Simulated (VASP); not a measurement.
# ZnS, self-consistent run: which settings are enough?

ZnS, P1 (no. 1), 24 atoms in the cell. PBEsol; PAW potentials Zn, S (PBE set). VASP 6.6.1.

Wanted: energy within 0.5 meV/atom; forces within 0.003 eV/Å.

What the run is for: forces in a large cell; Accuracy asked: tight; Cell repeated: 2 × 2 × 1; Program: vasp_std.

POSCAR:
```
ZnS
1.0
    3.8061424014      2.1974773400     18.7038956696
   -3.8061424014      2.1974773400     18.7038956696
    0.0000000000     -2.1974773400      9.3519478348
Zn S
12 12
Direct
    0.2267210000      0.2173020000      0.4462050000
    0.2208050000      0.7239920000      0.4439780000
    0.7305270000      0.2198620000      0.4335960000
    0.7203600000      0.7263320000      0.4379680000
    0.1093160000      0.1120180000      0.2291530000
    0.1151580000      0.6118430000      0.2158640000
    0.6139630000      0.1118800000      0.2138130000
    0.6000570000      0.6119650000      0.2391960000
    0.4998780000      0.5023030000      0.9961190000
    0.5040650000      0.9948790000      1.0021370000
    1.0068450000      0.5035190000      0.9793900000
    0.9901530000      1.0032060000      1.0113590000
    0.1632700000      0.1515540000      0.2895040000
    0.1541030000      0.6508050000      0.3090520000
    0.6514890000      0.1561780000      0.3002650000
    0.6555940000      0.6487480000      0.3048020000
    0.2627340000      0.2650330000      0.5283990000
    0.2669670000      0.7654650000      0.5188760000
    0.7618970000      0.2644330000      0.5267860000
    0.7598070000      0.7656370000      0.5287520000
    0.0437240000      0.0437410000      0.0749730000
    0.0373460000      0.5429480000      0.0875500000
    0.5427350000      0.0416430000      0.0792030000
    0.5336430000      0.5425300000      0.0999910000
```

The series start from Plane-wave cutoff (eV): 320; Projection operators (LREAL): False; Parallel layout: defaults; Program: vasp_std; Electronic algorithm: ALGO=Normal; Data layout and linear algebra: defaults; Electronic threshold (eV): 1e-5. Each series keeps the choices made before it, and each single choice may use up half of a tolerance.

## Plane-wave cutoff (eV)

| Plane-wave cutoff (eV) | Energy less reference (meV/atom) | Forces, largest deviation (eV/Å) | SCF iterations | Time (s) |
|---|---|---|---|---|
| 250 | 15.96 | 0.0074 | 15 | 26 |
| 280 | 7.31 | 0.0043 | 15 | 38 |
| 320 | 1.86 | 0.0035 | 15 | 56 |
| 360 | 1.52 | 0.0035 | 15 | 50 |
| 440 | 0.71 | 0.0020 | 15 | 85 |
| 550 (reference) | 0.00 | 0.0000 | 15 | 107 |

Chosen: 550; the next looser run is off by more than half of the tolerance, so convergence isn't shown beyond this value.

## Projection operators (LREAL)

| Projection operators (LREAL) | Energy less reference (meV/atom) | Forces, largest deviation (eV/Å) | SCF iterations | Time (s) |
|---|---|---|---|---|
| False | 0.00 | 0.0000 | 15 | 107 |
| Auto, ROPT -0.0001 | -0.32 | 0.0003 | 15 | 198 |
| Auto, ROPT -0.00025 | -0.16 | 0.0005 | 15 | 180 |
| Auto, ROPT -0.0005 | -0.16 | 0.0042 | 15 | 165 |
| Auto, ROPT -0.001 | -0.76 | 0.0150 | 15 | 155 |
| Auto, ROPT -0.002 | -1.31 | 0.0150 | 15 | 142 |

Chosen: False; no other choice that stays within half of the tolerance saves 30 % of the time.

A joint check of all choices isn't shown.

## The input

INCAR:
```
SYSTEM = ZnS
  ALGO = Normal
  EDIFF = 1E-5
  EFERMI = MIDGAP
  ENCUT = 550
  GGA = PS
  GGA_COMPAT = .FALSE.
  ISIF = 2
  ISMEAR = 0
  ISYM = 0
  LASPH = .TRUE.
  LCHARG = .FALSE.
  LREAL = .FALSE.
  LWAVE = .FALSE.
  NELM = 120
  PREC = Accurate
  SIGMA = 0.03
```

KPOINTS:
```
k-points
0
Gamma
  1 1 1
```

Commands:
```
cat potpaw_PBE.64/Zn/POTCAR potpaw_PBE.64/S/POTCAR > POTCAR
mpirun -np 8 vasp_std > vasp.out
```

Limits: Only the k mesh 1 × 1 × 1 was run, so its error is untested.

The chosen input took VASP 6.6.1 107 s on 8 cores (AMD EPYC 7R13 (Zen 3)), a shared host.

## An input that fails: Gamma-only program on a mesh of k points

VASP's message: You are using the Gamma-point-only version with more than one k-point or some other non-Gamma k-point.

k mesh: 1 × 1 × 1 becomes 2 × 2 × 2.

Changes against the starting input:
```
- NELM = 120
+ NELM = 53
- vasp_std
+ vasp_gam
(KPOINTS)
-k-points
+Automatic mesh
-  1 1 1
+  2 2 2
+  0 0 0
```
